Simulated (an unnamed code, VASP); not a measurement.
# SnAs in two plane-wave programs

One calculation is typed for both programs; each brings its own data sets and cutoff. How far apart do they land? The cell is taken from a series of VASP runs on this material, whose earlier steps may have relaxed, scaled or displaced it; both programs get it as it stands.

Calculated with the unnamed code; plane waves, with VASP 6.6.1 beside it; relaxation of cell and atoms at HSE06.

## 1. The starting structure

It takes space group Fm-3m (No. 225, cubic). Conventional cell: a = 5.681 Å, b = 5.681 Å, c = 5.681 Å, α = 90.00°, β = 90.00°, γ = 90.00°. Nearest to Sn lie 6 As at 2.84 Å. Nearest to As lie 6 Sn at 2.84 Å. Farther neighbours are not listed.

## 2. The unnamed code: relaxation of cell and atoms, HSE06

The unnamed code runs on its default PAW (the set named soft_2) files.

The relaxed volume is the usual yardstick between codes: its relative difference is about their pressure difference at one cell divided by the bulk modulus.

Contents of input.yaml:

```yaml
crystal:
  lattice:
    - [0.0, 2.8405, 2.8405]
    - [2.8405, 0.0, 2.8405]
    - [2.8405, 2.8405, 0.0]
  atoms:
    - { symbol: Sn, position: [0.0, 0.0, 0.0] }
    - { symbol: As, position: [0.5, 0.5, 0.5] }
hamiltonian:
  xc: { exchange: pbe, correlation: pbe, exx: { coeff: 0.25, omega: 0.2 } }
  pseudopotentials: { kind: paw }
kpoints:
  mp_grid: { grid: [4, 4, 4] }
scf:
  occupations: { method: gaussian, width: 0.03 }
relax:
  f_tol: 0.01
  max_steps: 60
  cell: { stress_tol: 0.05 }
output:
  forces: true
  stress: true
  write_density: true
  write_potential: true
  elf: true
  volumetric_format: npy
```

Started as:

```bash
dft run input.yaml --threads 4 --pin off --max-ram 9216MiB --backend cpu --events-out ev --progress --plain --runs-dir out
```

Numbers of over 12 decimals in the logs are rounded to 6 here.

The program printed:

```text
Engine: dft, x86_64-unknown-linux-gnu
Pseudopotentials: kind: paw
Pseudopotential: Sn, paw, valence charge 14, recommended cutoff 420 eV (normal), Sn.paw
Pseudopotential: As, paw, valence charge 15, recommended cutoff 420 eV (normal), As.paw
Functional definition: unnamed
  parameter a_1 = 0.25
  parameter omega_1 = 0.2/angstrom
  exchange = pbe_x + (-a_1)*pbe_x_sr(omega_1) + a_1*exact_x_sr(omega_1)
  correlation = pbe_c
Crystal: 2 atoms, lattice volume = 45.837 Å³
Basis set: ecut = 420 eV, 893 PW (Γ), exchange–correlation on 54×54×54 points (8 copies of the dense FFT grid, shifted against one another)
Bands: 19, of which v1, the nominal top of the filled ones, is band 15 counted from 1 (14 counted from 0)
Symmetry: 48 space group operations
Space group: Fm-3m (ITA 225), of the structure as read, at distance tolerance 3.6e-5 Å
k-points: 8 of 64
Non-local potential: Sn, projectors of the file, l = 0: 2, l = 1: 2, l = 2: 2, l = 3: 2
Non-local potential: As, projectors of the file, l = 0: 2, l = 1: 2, l = 2: 3, l = 3: 1
PAW form: soft (Blöchl's): semilocal exchange-correlation on the pseudo side does not see the compensation charge
PAW frozen core: Sn, regenerated for the run's functional, and the local potential with it (the file was generated under x = pbe(κ = 0.804, μ = 0.219515), c = pbe(β = 0.066725))
PAW frozen core: As, regenerated for the run's functional, and the local potential with it (the file was generated under x = pbe(κ = 0.804, μ = 0.219515), c = pbe(β = 0.066725))
PAW one-centre angular grid: Sn, 590 points (default); XC on 64 Gauss nodes
PAW one-centre angular grid: As, 590 points (default); XC on 64 Gauss nodes
Initial density: superposition of atomic densities (neutral atoms: chi_scale 0, normalization atom), corrected by the library's trained network
Initial wavefunctions: pseudopotential atomic-orbital guess
Functional: x = pbe(κ = 0.804, μ = 0.219515), c = pbe(β = 0.066725), warm-up for x = pbe(κ = 0.804, μ = 0.219515) + 0.25 (exact − pbe) at short range (hse, ω = 0.2 Å⁻¹), c = pbe(β = 0.066725)
SCF iter   1: F=—  HF=-10880.445618 eV  |F-HF|=—  |Δ(HF+E_count)|=         —  Δρ=1.24e-3  dr2=3.91e-4  ethr=1.77e-3  ⟨swp⟩=7.4  Hψ=601  notcnv=0
preconditioner: auto → none  [insulator: Δε(μ)=0.918 eV  Ē_g=18.566 eV  σ=0.030 eV  W_gap=0.75  n_scr=14 (ndim 8)  ℏωp=23.9 eV  f_vac=0.000  D(μ)=3.75/eV (n_scr^D=58)]
SCF iter   2: F=—  HF=-10880.446053 eV  |F-HF|=—  |Δ(HF+E_count)|=   4.36e-4  Δρ=5.73e-4  dr2=6.91e-5  ethr=1.35e-6  ⟨swp⟩=4.4  Hψ=495  notcnv=0  defer=1
iter 3 solved again at ethr=1.72e-8 eV; its pass at ethr=2.38e-7 eV (dr2=4.99e-6 eV) is discarded
SCF iter   3: F=—  HF=-10880.446090 eV  |F-HF|=—  |Δ(HF+E_count)|=   3.70e-5  Δρ=1.54e-4  dr2=5.18e-6  ethr=1.72e-8  ⟨swp⟩=3.6  Hψ=587  notcnv=0  defer=1
SCF iter   4: F=—  HF=-10880.446094 eV  |F-HF|=—  |Δ(HF+E_count)|=   3.39e-6  Δρ=2.91e-5  dr2=5.49e-7  ethr=1.72e-8  ⟨swp⟩=3.1  Hψ=347  notcnv=0  defer=1
SCF iter   5: F=—  HF=-10880.446094 eV  |F-HF|=—  |Δ(HF+E_count)|=   3.25e-8  Δρ=5.32e-6  dr2=1.83e-8  ethr=1.89e-9  ⟨swp⟩=3.8  Hψ=348  notcnv=0
SCF iter   6: F=—  HF=-10880.446094 eV  |F-HF|=—  |Δ(HF+E_count)|=   8.11e-9  Δρ=2.03e-6  dr2=1.10e-9  ethr=6.32e-11  ⟨swp⟩=4.0  Hψ=421  notcnv=0
SCF iter   7: F=—  HF=-10880.446094 eV  |F-HF|=—  |Δ(HF+E_count)|=   1.14e-9  Δρ=2.34e-7  dr2=2.21e-11  ethr=3.79e-12  ⟨swp⟩=3.5  Hψ=318  notcnv=0
SCF iter   8: F=-10880.446094 eV  HF=-10880.446094 eV  |F-HF|=3.64e-12  |Δ(HF+E_count)|=  2.18e-11  Δρ=6.66e-8  dr2=1.12e-12  ethr=1.00e-12  ⟨swp⟩=2.0  Hψ=268  notcnv=0
SCF 1 converged in 8 iterations: F = -10880.446094 eV  dr2 = 1.12e-12
  greatest PAW one-centre occupation: 0.999 electrons in one spin orbital (limit 2), on the As atom at site 1 (counted from 0), in its partial waves of l = 2
Initial density: handed on by an earlier stage of this run
Initial wavefunctions: those handed on with the density
Functional: x = pbe(κ = 0.804, μ = 0.219515) + 0.25 (exact − pbe) at short range (hse, ω = 0.2 Å⁻¹), c = pbe(β = 0.066725)
Exchange kernel: α = 0.2500, screened, ω = 0.2000 Å⁻¹, Wigner–Seitz truncation, v(0) = 1103.5662 eV·Å³, q-mesh 4×4×4, nearest image of the exchange supercell L = 16.07 Å, pair-density grid 15×15×15, without the augmentation charges, whose exchange is taken in its separable form by FFT convolution over the k-point mesh (sized by the pseudopotential files, 24×24×24 at the most), smooth part of the exact exchange by density-matrix convolution
Frozen-core exchange: fock
iter 1 solved again at ethr=1.58e-5 eV; its pass at ethr=1.00e-1 eV (dr2=4.57e-3 eV) is discarded
SCF iter   1: F=—  HF=-10885.695634 eV  |F-HF|=—  |Δ(HF+E_count)|=         —  Δρ=6.11e-3  dr2=7.64e-3  ethr=1.58e-5  ⟨swp⟩=4.8  Hψ=921  notcnv=0
preconditioner: auto → none  [insulator: Δε(μ)=1.303 eV  Ē_g=20.646 eV  σ=0.030 eV  W_gap=0.75  n_scr=14 (ndim 8)  ℏωp=23.9 eV  f_vac=0.000  D(μ)=3.75/eV (n_scr^D=58)]
SCF iter   2: F=—  HF=-10885.687916 eV  |F-HF|=—  |Δ(HF+E_count)|=   7.72e-3  Δρ=2.53e-3  dr2=1.81e-3  ethr=1.58e-5  ⟨swp⟩=4.0  Hψ=449  notcnv=0
SCF iter   3: F=—  HF=-10885.687607 eV  |F-HF|=—  |Δ(HF+E_count)|=   3.09e-4  Δρ=8.48e-4  dr2=6.37e-4  ethr=4.59e-6  ⟨swp⟩=2.5  Hψ=273  notcnv=0
[...]
hybrid outer 2: dexx = +3.934e-7 eV, tail = 1.84e-8 eV, Δε = 4.09e-3 eV (about 1.46e-4 eV left of the loop's levels)
Exchange kernel: α = 0.2500, screened, ω = 0.2000 Å⁻¹, Wigner–Seitz truncation, v(0) = 1103.5662 eV·Å³, q-mesh 4×4×4, nearest image of the exchange supercell L = 16.07 Å, pair-density grid 15×15×15, without the augmentation charges, whose exchange is taken in its separable form by FFT convolution over the k-point mesh (sized by the pseudopotential files, 24×24×24 at the most), smooth part of the exact exchange by density-matrix convolution
Frozen-core exchange: fock
SCF iter   1: F=—  HF=-10885.692920 eV  |F-HF|=—  |Δ(HF+E_count)|=         —  Δρ=7.77e-7  dr2=1.63e-10  ethr=3.18e-10  ⟨swp⟩=6.8  Hψ=409  notcnv=0
SCF iter   2: F=—  HF=-10885.692920 eV  |F-HF|=—  |Δ(HF+E_count)|=  1.91e-10  Δρ=2.20e-7  dr2=2.61e-11  ethr=1.00e-12  ⟨swp⟩=4.1  Hψ=476  notcnv=0
SCF iter   3: F=-10885.692920 eV  HF=-10885.692920 eV  |F-HF|=0.00e0  |Δ(HF+E_count)|=  5.46e-12  Δρ=4.27e-8  dr2=1.91e-11  ethr=1.00e-12  ⟨swp⟩=2.0  Hψ=268  notcnv=0
SCF 4 converged in 3 iterations: F = -10885.692920 eV  dr2 = 1.91e-11
  Residual-converged pass: ⟨swp⟩=4.0  Hψ=425  notcnv=0  max |occ|·‖R‖ = 9.6e-9 eV (tolerance 1.0e-8 eV)  dr2=1.91e-11  dr2_onsite=3.23e-13  max |Δocc| = 1.1e-13
hybrid outer 3: dexx = +1.509e-10 eV, tail = 4.46e-11 eV, Δε = 5.14e-5 eV (about 4.75e-6 eV left of the loop's levels)
relax step   1: F+E_penalty+E_count = -10885.69291950 eV  Δ(F+E_penalty+E_count) = +0.000e0 eV  max|allowed force component| = 2.084e-29 eV/Å  Δτ_max = 0.0000 Å  P = +1.642 GPa  Ω = 45.837 Å³  (25 SCF iters, accepted)
[...]
relax step   2: F+E_penalty+E_count = -10885.69128501 eV  Δ(F+E_penalty+E_count) = +1.634e-3 eV  max|allowed force component| = 1.446e-29 eV/Å  Δτ_max = 0.0000 Å  P = -1.661 GPa  Ω = 47.843 Å³  energy of the carried Pulay correction = -6.588e-4 eV  (21 SCF iters, rejected (line search))
[...]
relax step   3: F+E_penalty+E_count = -10885.69728762 eV  Δ(F+E_penalty+E_count) = -4.368e-3 eV  max|allowed force component| = 5.206e-29 eV/Å  Δτ_max = 0.0000 Å  P = -0.067 GPa  Ω = 46.813 Å³  energy of the carried Pulay correction = -3.240e-4 eV  (19 SCF iters, accepted)
[...]
relax step   4: F+E_penalty+E_count = -10885.69730889 eV  Δ(F+E_penalty+E_count) = -2.127e-5 eV  max|allowed force component| = 1.078e-29 eV/Å  Δτ_max = 0.0000 Å  P = -0.002 GPa  Ω = 46.774 Å³  energy of the carried Pulay correction = -3.111e-4 eV  (13 SCF iters, accepted)
[...]
relax step   5: F+E_penalty+E_count = -10885.69771524 eV  Δ(F+E_penalty+E_count) = -4.063e-4 eV  max|allowed force component| = 7.675e-30 eV/Å  Δτ_max = 0.0000 Å  P = -0.006 GPa  Ω = 46.774 Å³  stress off target by 5.66e-3 GPa  SCF on the basis re-selected at this cell (its energy is not comparable with the rows above)  (8 SCF iters)
basis re-selected at this cell: Δ(F+E_penalty+E_count) = -4.063e-4 eV, ΔP = -0.003 GPa vs the last step (what re-selecting the basis moved, of the pressure what is left beyond the Pulay correction that the steps carried, after the strain that the cell walked since its last selection, with what the two solves' SCF thresholds leave and, on support functions, any second-order correction that the steps lacked; it is no measure of the basis error at this ecutwfc). The dense FFT grid was sized anew with the basis: this SCF ran on 30×30×30 points, the steps before it on 27×27×27, so part of this shift can come from that change (see relax.cell in the input reference). [rest of the remark cut]
hybrid SCF converged: 2 outer / 8 inner (+0 warm-up), last move |dexx| = 3.81e-11 eV, tail = 3.42e-11 eV
Stability not checked: this state was not tested for a lower state beside it, because the functional holds exact exchange (a hybrid, or Hartree-Fock), whose exchange loop this test does not read (fock_operator; see scf.lower_state_search)
Free energy (F): -10885.697715 eV
Frozen-core exchange: fock
Harris-Foulkes:  -10885.697715 eV  (|F-HF|=1.82e-12)
Internal energy: -10885.696030 eV  (E = F + TS)
E sigma→0 (E₀):  -10885.696873 eV
Entropy (-TS):   -0.001685 eV (-0.843 meV/atom)
Fermi energy:    10.202934 eV
--- Per-component energies (eV) ---
  E_band       = -367.232863
  E_kinetic    = 288.337324
  E_local      = -2469.543049  (includes V_loc(G=0)·N_el)
  E_nonlocal   = -704.332992
  E_hartree    = 1444.614999
  E_xc         = -364.168925
  E_vxc        = -140.492234  (∫ρ·V_xc dr)
  E_exx        = -97.812790  (= α·E_x^exact, valence–valence)
  E_paw        = -5976.302310  (= ΣΔE_a)
  E_vpaw       = -34.806351  (= ΣTr[D̂ρ^β])
  E_aug_tail   = 0.000009  (compensation charges beyond the density's cutoff)
  E_ewald      = -3005.988094
  E_core_change = -0.500203  (= ΣΔE_core)
  E_smearing   = -0.001685  (= −TS)
  E_closure    = 0.000000  (closes the sum)
  Σ components = -10885.697715   (vs F -10885.697715, Δ=1.82e-12)
--- Forces (eV/Å), atoms counted from 1 ---
  atom   1  Sn     0.00000000    -0.00000000    -0.00000000
  atom   2  As    -0.00000000     0.00000000     0.00000000
  max |Σ_I F_I| component: 9.89e-30 eV/Å
--- Stress (GPa, compression-positive) ---
       -0.005658      -0.000000      -0.000000
       -0.000000      -0.005658      -0.000000
       -0.000000      -0.000000      -0.005658
  P = ⅓ Tr σ = -0.0057 GPa (-0.057 kbar)
--- Band table (eV; the first three rows and the last of 8) ---
  k-point 0: bands = [... 11 lower, 8.4933, 9.6338, 9.6338, 9.6338, 17.2484, 17.2484]
  k-point 1: bands = [... 11 lower, 4.4634, 9.7882, 9.7882, 11.9685, 14.4110, 14.4110]
  k-point 2: bands = [... 11 lower, 1.4747, 10.1886, 10.1886, 12.2671, 12.6167, 12.6167]
  k-point 7: bands = [... 11 lower, 3.1416, 5.4887, 5.4887, 12.0735, 13.5707, 17.5937]
  guard bands above this table: 2 of the run's 19 bands. The solve was not asked for them (output.publish_guard_bands: true or output.eigenvalues: true publishes all)
--- Relaxed structure (4 steps of the walk, 3 accepted, 1 SCFs on fresh bases) ---
  F+E_penalty+E_count = -10885.69771524 eV   max|allowed force component| = 7.675e-30 eV/Å   (the final SCF, on the basis selected at the relaxed cell)
  cell:  # Å, volume = 46.7735 Å³
    - [0, 2.859719, 2.859719]
    - [2.859719, 0, 2.859719]
    - [2.859719, 2.859719, 0]
  atoms:
    - { symbol: Sn, position: [0, 0, 0] }
    - { symbol: As, position: [0.5, 0.5, 0.5] }
```

The job ended after 47 s (4 threads of AMD EPYC 7R43, shared host; peak memory 0.8 GiB; 2.3 min of CPU time).

(Part 1 of 2 ends here.)

[Lines on the potential files, build, host, timing and source positions are cut from VASP's logs without a mark.]

[Logs are printed without paths, hosts, clocks, repeated set-up lines and the standing remarks that a program may print on its own settings, such as how far it seeks lower states.]

[Hosts, paths, dates, database ids (printed as entryN), source tags and the programs' standing remarks are cut or masked in the printed files.]
